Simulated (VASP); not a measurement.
# Ti2Rh (I4/mmm) in VASP: notebook

Ti2Rh is run at these levels: PBEsol; tasks: single point.

Everything below comes from runs of VASP 6.6.1. Logs are shortened: lines on timing, memory, paths and dates and some standing lists are left out, and cuts for length are marked.

### Step 1. The cell of the first run

It takes space group I4/mmm (No. 139, tetragonal). Conventional cell: a = 3.033 Å, b = 3.033 Å, c = 9.687 Å, α = 90.00°, β = 90.00°, γ = 90.00°. Within 3.5 Å of Ti (site symmetry 4mm) lie 5 Rh at 2.66 to 3.27 Å and 9 Ti at 2.74 to 3.14 Å. Rh (site symmetry 4/mmm) has 10 Ti at 2.66 to 3.27 Å and 4 Rh at 3.03 Å within 3.5 Å.

### Step 2. Single point, PBEsol

File INCAR:

```
ALGO     = Normal         # electronic algorithm
EDIFF    = 1E-6           # SCF threshold, eV
ENCUT    = 520            # plane-wave cutoff, eV
GGA      = PS             # functional
ISIF     = 2              # what is computed and relaxed
ISMEAR   = 0              # smearing method
LASPH    = T              # aspherical terms in the spheres
LCHARG   = T              # write CHGCAR
LELF     = T              # ELF
LREAL    = F              # projectors in reciprocal space
LVHAR    = T            
LWAVE    = F              # write WAVECAR
NBANDS   = 26             # bands
NELM     = 100            # most SCF steps
PREC     = Accurate       # precision mode
SIGMA    = 0.1            # smearing width, eV
```

File KPOINTS:

```
k-points
0
Gamma
  20 20 20
```

File POSCAR:

```
Ti2Rh
1.0
   -1.5163956025      1.5163956025      4.8435757795
    1.5163956025     -1.5163956025      4.8435757795
    1.5163956025      1.5163956025     -4.8435757795
Ti Rh
2 1
Direct
    0.6620638779      0.6620638779      0.0000000000
    0.3379361221      0.3379361221      0.0000000000
    0.0000000000      0.0000000000      0.0000000000
```

Potentials or basis: VASP PAW PBE potentials, release 64 (Ti_sv, Rh_pv).

Run with:

```
> cat potpaw_PBE.64/Ti_sv/POTCAR potpaw_PBE.64/Rh_pv/POTCAR > POTCAR
> mpirun -np 1 vasp_std > vasp.out
```

OUTCAR:

```text
EDIFF = 1E-6
   ENCUT = 520
   GGA = PS
   ISIF = 2
   ISMEAR = 0
   LASPH = T
   LREAL = F
   NELM = 100
   PREC = Accurate

 ion  position               nearest neighbor table
   1  0.662  0.662  0.000-   3 2.66   3 2.66   3 2.66   3 2.66   2 2.74   2 2.74   2 2.74   2 2.74

   2  0.338  0.338  0.000-   3 2.66   3 2.66   3 2.66   3 2.66   1 2.74   1 2.74   1 2.74   1 2.74

   3  0.000  0.000  0.000-   1 2.66   1 2.66   1 2.66   2 2.66   1 2.66   2 2.66   2 2.66   2 2.66

  LATTYP: Found a body centered tetragonal cell.
 ALAT       =     3.0327912050
 C/A-ratio  =     3.1941373158

  Lattice vectors:

 A1 = (  -1.5163956025,   1.5163956025,   4.8435757795)
 A2 = (   1.5163956025,  -1.5163956025,   4.8435757795)
 A3 = (   1.5163956025,   1.5163956025,  -4.8435757795)

Analysis of symmetry for initial positions (statically):
=====================================================================
 Subroutine PRICEL returns:
 Original cell was already a primitive cell.

 Routine SETGRP: Setting up the symmetry group for a
 body centered tetragonal supercell.

 Subroutine GETGRP returns: Found 16 space group operations
 (whereof 16 operations were pure point group operations)
 out of a pool of 16 trial point group operations.

The static configuration has the point symmetry D_4h.

Analysis of symmetry for dynamics (positions and initial velocities):
=====================================================================
 Subroutine PRICEL returns:
 Original cell was already a primitive cell.

 Routine SETGRP: Setting up the symmetry group for a
 body centered tetragonal supercell.

 Subroutine GETGRP returns: Found 16 space group operations
 (whereof 16 operations were pure point group operations)
 out of a pool of 16 trial point group operations.

The dynamic configuration has the point symmetry D_4h.

 Subroutine INISYM returns: Found 16 space group operations
 (whereof 16 operations are pure point group operations),
 and found     1 'primitive' translations

----------------------------------------------------------------------------------------

                                     Primitive cell

  volume of cell :      44.5504

  direct lattice vectors                    reciprocal lattice vectors
    -1.516395603  1.516395603  4.843575780     0.000000000  0.329729260  0.103229519
     1.516395603 -1.516395603  4.843575780     0.329729260  0.000000000  0.103229519
     1.516395603  1.516395603 -4.843575780     0.329729260  0.329729260  0.000000000

  length of vectors
     5.297087651  5.297087651  5.297087651     0.345510808  0.345510808  0.466307592

  position of ions in fractional coordinates (direct lattice)
     0.662063878  0.662063878  0.000000000
     0.337936122  0.337936122  0.000000000
     0.000000000  0.000000000  0.000000000

  ion indices of the primitive-cell ions
   primitive index   ion index
                 1           1
                 2           2
                 3           3

----------------------------------------------------------------------------------------

 KPOINTS: k-points

Automatic generation of k-mesh.
 Grid dimensions read from file:
 generate k-points for:   20   20   20

 Generating k-lattice:

  Cartesian coordinates                     Fractional coordinates (reciprocal lattice)
     0.000000000  0.016486463  0.005161476     0.050000000  0.000000000 -0.000000000
     0.016486463  0.000000000  0.005161476     0.000000000  0.050000000 -0.000000000
     0.016486463  0.016486463  0.000000000     0.000000000  0.000000000  0.050000000

  Length of vectors
     0.017275540  0.017275540  0.023315380

  Shift w.r.t. Gamma in fractional coordinates (k-lattice)
     0.000000000  0.000000000  0.000000000

 Subroutine IBZKPT returns following result:
 ===========================================

 Found    641 irreducible k-points:

 Following reciprocal coordinates:
            Coordinates               Weight
  0.000000  0.000000  0.000000      1.000000
  0.050000 -0.000000  0.000000      8.000000
  0.100000 -0.000000  0.000000      8.000000
  0.150000 -0.000000  0.000000      8.000000
  0.200000 -0.000000  0.000000      8.000000
  0.250000 -0.000000  0.000000      8.000000
[... 16 lines left out ...]
 -0.400000  0.050000 -0.000000     16.000000
 -0.350000  0.050000 -0.000000     16.000000
 [... further k-points ...]
   k-points           NKPTS =    641   k-points in BZ     NKDIM =    641   number of bands    NBANDS=     26
   number of dos      NEDOS =    301   number of ions     NIONS =      3
   total plane-waves  NPLWV =  64000
   dimension x,y,z NGX =    40 NGY =   40 NGZ =   40
   dimension x,y,z NGXF=    80 NGYF=   80 NGZF=   80
   ions per type =               2   1
   NGX,Y,Z   is equivalent  to a cutoff of  12.55, 12.55, 12.55 a.u.
   NGXF,Y,Z  is equivalent  to a cutoff of  25.11, 25.11, 25.11 a.u.
 SYSTEM =  unknown system
   PREC   = accura    normal or accurate (medium, high low for compatibility)
   ISTART =      0    job   : 0-new  1-cont  2-samecut
   ICHARG =      2    charge: 1-file 2-atom 10-const
   ISPIN  =      1    spin polarized calculation?
   LNONCOLLINEAR =      F non collinear calculations
   LSORBIT =      F    spin-orbit coupling
   LASPH  =      T    aspherical Exc in radial PAW
   ENCUT  =  520.0 eV  38.22 Ry    6.18 a.u.   9.85  9.85  9.85*2*pi/ulx,y,z
   NELM   =    100;   NELMIN=  2; NELMDL= -5     # of ELM steps
   EDIFF  = 0.1E-05   stopping-criterion for ELM
   LREAL  =      F    real-space projection
   EDIFFG = 0.1E-04   stopping-criterion for IOM
   NSW    =      0    number of steps for IOM
   IBRION =     -1    ionic relax: 0-MD 1-quasi-New 2-CG
   NFREE  =      0    steps in history (QN), initial steepest desc. (CG)
   ISIF   =      2    stress and relaxation
   ISYM   =      2    0-nonsym 1-usesym 2-fastsym
   POTIM  = 0.5000    time-step for ionic-motion
   TEBEG  =    0.0;   TEEND  =   0.0 temperature during run
   PSTRESS=    0.0 pullay stress
   NELECT =      39.0000    total number of electrons
   NUPDOWN=      -1.0000    fix difference up-down
   EMIN   =  10.00;   EMAX   =-10.00  energy-range for DOS
   EFERMI =   0.00;   METHOD = LEGACY
   ISMEAR =     0;   SIGMA  =   0.10  broadening in eV -4-tet -1-fermi 0-gaus
   EFERMI_NEDOS =   21; number of points for ismear=-14 and -15
   IALGO  =     38    algorithm
   IMIX   =      4    mixing-type and parameters
     AMIX     =   0.40;   BMIX     =  1.00
     AMIX_MAG =   1.60;   BMIX_MAG =  1.00
  volume/ion in A,a.u.               =      14.85       100.21
  Fermi-wavevector in a.u.,A,eV,Ry     =   1.566075  2.959453 33.369541  2.452592
  Thomas-Fermi vector in A             =   2.668457
   LORBIT       =      0    0 simple, 1 ext, 2 COOP (PROOUT), +10 PAW based schemes
   GGA     = PS    functional components
   LHFCALC =     F    Hartree Fock is set to
   AEXX    =    0.0000 exact exchange contribution
   IVDW    =     0    specifies the selected vdW correction
   LEPSILON=     F    determine dielectric tensor
   LRPA    =     F    only Hartree local field effects (RPA)
 non-spin polarized calculation
 Gauss-broadening in eV      SIGMA  =   0.10
  energy-cutoff  :      520.00
  volume of cell :       44.55
 maximum number of plane-waves:      1218
   NGX = 19   NGY = 19   NGZ = 19

 number of electron      39.0000004 magnetization

 Free energy of the ion-electron system (eV)
  ---------------------------------------------------
  ext. energy  EPLUGINS =         0.00000000
  ---------------------------------------------------
  free energy    TOTEN  =       -26.72204829 eV

  energy without entropy =      -26.71580879  energy(sigma->0) =      -26.71892854

 E-fermi :  10.2284     XC(G=0): -12.8523

 val. band max:       10.2263850466   @ k =  -0.4000   0.0500  -0.0000
 cond. band min:      10.2303039548   @ k =  -0.3500  -0.3500   0.1000
 fundamental gap:      0.0039189082
 Fermi energy:        10.2283923213

 k-point     1 :       0.0000    0.0000    0.0000
  band No.  band energies     occupation
      1     -46.2841      2.00000
      2     -46.1155      2.00000
      3     -36.5796      2.00000
      4     -36.4503      2.00000
      5     -36.4503      2.00000
      6     -22.8172      2.00000
[... 18 lines left out ...]
     25      12.3546      0.00000
     26      12.5683      0.00000

 k-point     2 :       0.0500   -0.0000    0.0000
  band No.  band energies     occupation
      1     -46.2825      2.00000
      2     -46.1159      2.00000
      3     -36.5795      2.00000
      4     -36.4530      2.00000
      5     -36.4500      2.00000
      6     -22.8157      2.00000
[... 18 lines left out ...]
     25      12.3261      0.00000
     26      12.8178      0.00000

 k-point     3 :       0.1000   -0.0000    0.0000
  band No.  band energies     occupation
      1     -46.2778      2.00000
      2     -46.1170      2.00000
      3     -36.5792      2.00000
      4     -36.4611      2.00000
      5     -36.4492      2.00000
      6     -22.8117      2.00000
[... 18 lines left out ...]
     25      12.2306      0.00000
     26      13.1165      0.00000

 k-point     4 :       0.1500   -0.0000    0.0000
  band No.  band energies     occupation
      1     -46.2702      2.00000
      2     -46.1189      2.00000
      3     -36.5787      2.00000
      4     -36.4735      2.00000
      5     -36.4480      2.00000
      6     -22.8069      2.00000
[... 18 lines left out ...]
     25      12.1123      0.00000
     26      13.3590      0.00000
[... 496 lines left out ...]
      1     -46.1892      2.00000
      2     -46.1591      2.00000
      3     -36.5748      2.00000
      4     -36.5593      2.00000
      5     -36.4422      2.00000
      6     -22.8562      2.00000
[... 18 lines left out ...]
     25      12.0357      0.00000
     26      13.3948      0.00000

 k-point    23 :      -0.4000    0.0500   -0.0000
  band No.  band energies     occupation
      1     -46.2035      2.00000
      2     -46.1484      2.00000
      3     -36.5752      2.00000
      4     -36.5514      2.00000
      5     -36.4430      2.00000
      6     -22.8447      2.00000
[... 18 lines left out ...]
     25      12.1783      0.00000
     26      13.5565      0.00000

 k-point    24 :      -0.3500    0.0500   -0.0000
  band No.  band energies     occupation
      1     -46.2184      2.00000
      2     -46.1392      2.00000
      3     -36.5757      2.00000
      4     -36.5391      2.00000
      5     -36.4442      2.00000
      6     -22.8297      2.00000
[... 18 lines left out ...]
     25      12.3516      0.00000
     26      13.6821      0.00000

 [... further k-points ...]

------------------------ aborting loop because EDIFF is reached ----------------------------------------

  FORCE on cell =-STRESS in cart. coord.  units (eV):
  Direction    XX          YY          ZZ          XY          YZ          ZX
  --------------------------------------------------------------------------------------
  -------------------------------------------------------------------------------------
  Total       -0.0405239     -0.0405239     -0.0395509      0.0000000      0.0000000      0.0000000
  in kB       -1.4573717     -1.4573717     -1.4223816      0.0000000      0.0000000      0.0000000
  external PRESSURE =      -1.4457083 kB  Pullay stress =       0.0000000 kB

 VOLUME and BASIS-vectors are now :
 -----------------------------------------------------------------------------
  energy-cutoff  :      520.00
  volume of cell :       44.55
      direct lattice vectors                 reciprocal lattice vectors
    -1.516395603  1.516395603  4.843575780     0.000000000  0.329729260  0.103229519
     1.516395603 -1.516395603  4.843575780     0.329729260  0.000000000  0.103229519
     1.516395603  1.516395603 -4.843575780     0.329729260  0.329729260  0.000000000

 POSITION                                       TOTAL-FORCE (eV/Angst)
 -----------------------------------------------------------------------------------
      0.00000      0.00000      6.41351         0.000000      0.000000      0.007058
      0.00000      0.00000      3.27364         0.000000      0.000000     -0.007058
      0.00000      0.00000      0.00000        -0.000000     -0.000000      0.000000
 -----------------------------------------------------------------------------------
    total drift:                               -0.000000      0.000000     -0.000000

  FREE ENERGIE OF THE ION-ELECTRON SYSTEM (eV)
  ---------------------------------------------------
  free  energy   TOTEN  =       -26.7220482938 eV

  energy  without entropy=      -26.7158087860  energy(sigma->0) =      -26.71892854
```

Run time: 12 min. Hardware: 1 thread of Intel Xeon 6975P-C (Granite Rapids), shared host; peak memory 0.77 GiB.

What came out:

* Free energy: -26.7220 eV
* Pressure: -0.1 GPa
* Largest force: 0.007 eV/Å

Forces in eV/Å, atoms in the order of the input:
```
Ti   0.000  0.000  0.007
Ti   0.000  0.000 -0.007
Rh   0.000  0.000  0.000
```

Caveat: the PAW data sets were made with another functional, which shifts forces and pressure a little.

### Step 3. Single point, PBEsol (equal strain along all axes, cell held: -2.0 %, then relaxed in part)

File INCAR:

```
SYSTEM = Ti2Rh
  ALGO = Normal
  EDIFF = 1E-7
  ENCUT = 520
  GGA = PS
  ISIF = 2
  ISMEAR = 0
  LASPH = .TRUE.
  LCHARG = .FALSE.
  LREAL = .FALSE.
  LWAVE = .FALSE.
  NBANDS = 48
  NELM = 100
  PREC = Accurate
  SIGMA = 0.1
```

File KPOINTS:

```
k-points
0
G
  12 12 4
  0 0 0
```

File POSCAR:

```
Ti2Rh
1.0
    2.9721353808      0.0000000000      0.0000000000
    0.0000000000      2.9721353808      0.0000000000
    0.0000000000      0.0000000000      9.4934085278
Ti Rh
4 2
Direct
    0.5000000000      0.5000000000      0.1630000044
    0.0000000000      0.0000000000      0.3369999956
    0.0000000000      0.0000000000      0.6630000044
    0.5000000000      0.5000000000      0.8369999956
    0.0000000000      0.0000000000      0.0000000000
    0.5000000000      0.5000000000      0.5000000000
```

Potentials or basis: VASP PAW PBE potentials, release 64 (Ti_sv, Rh_pv).

Run with:

```
> cat potpaw_PBE.64/Ti_sv/POTCAR potpaw_PBE.64/Rh_pv/POTCAR > POTCAR
> mpirun -np 1 vasp_std > vasp.out
```

Run time: 3 min. Hardware: 1 thread of Intel Xeon 6975P-C (Granite Rapids), shared host; peak memory 0.37 GiB.

It converged, with:

| Item | Value |
| --- | --- |
| Free energy | -53.2572 eV |
| Pressure | 12.0 GPa |
| Largest force | 0.009 eV/Å |
| Band gap on the k mesh | zero (band 39 reaches 12.07 eV, above the bottom of band 40 at 10.27 eV) |

Forces in eV/Å, atoms in the order of the input:
```
Ti   0.000  0.000  0.009
Ti   0.000  0.000 -0.009
Ti   0.000  0.000  0.009
Ti   0.000  0.000 -0.009
Rh   0.000  0.000  0.000
Rh   0.000  0.000  0.000
```

Stress tensor (GPa, compression positive):
```
12.34  0.00  0.00
 0.00 12.34  0.00
 0.00  0.00 11.32
```

Levels at points of the mesh, in eV from the Fermi level:
```csv
k point,band 35,band 36,band 37,band 38,band 39,band 40,band 41,band 42,band 43,band 44
"(0.00, 0.00, 0.00)",-1.92,-1.85,-1.85,-0.68,0.64,0.74,0.74,1.24,1.54,1.54
"(0.50, 0.00, 0.00)",-0.55,-0.55,-0.44,-0.44,0.37,0.37,0.69,0.69,0.71,0.71
"(0.50, 0.50, 0.00)",-0.59,-0.59,-0.53,-0.53,-0.46,-0.46,0.29,0.29,1.77,1.77
"(0.00, 0.00, 0.50)",-1.88,-1.88,-1.37,-1.37,1.00,1.00,1.00,1.00,1.29,1.29
"(0.50, 0.00, 0.50)",-0.68,-0.68,-0.37,-0.37,0.46,0.46,0.77,0.77,1.19,1.19
"(0.50, 0.50, 0.50)",-1.32,-1.32,-0.53,-0.53,0.27,0.27,0.74,0.74,0.74,0.74
```

Caveat: the cell differs from its parent crystal (equal strain along all axes, cell held: -2.0 %, then relaxed in part); the PAW data sets were made with another functional, which shifts forces and pressure a little.

[end of part 1 of 2]
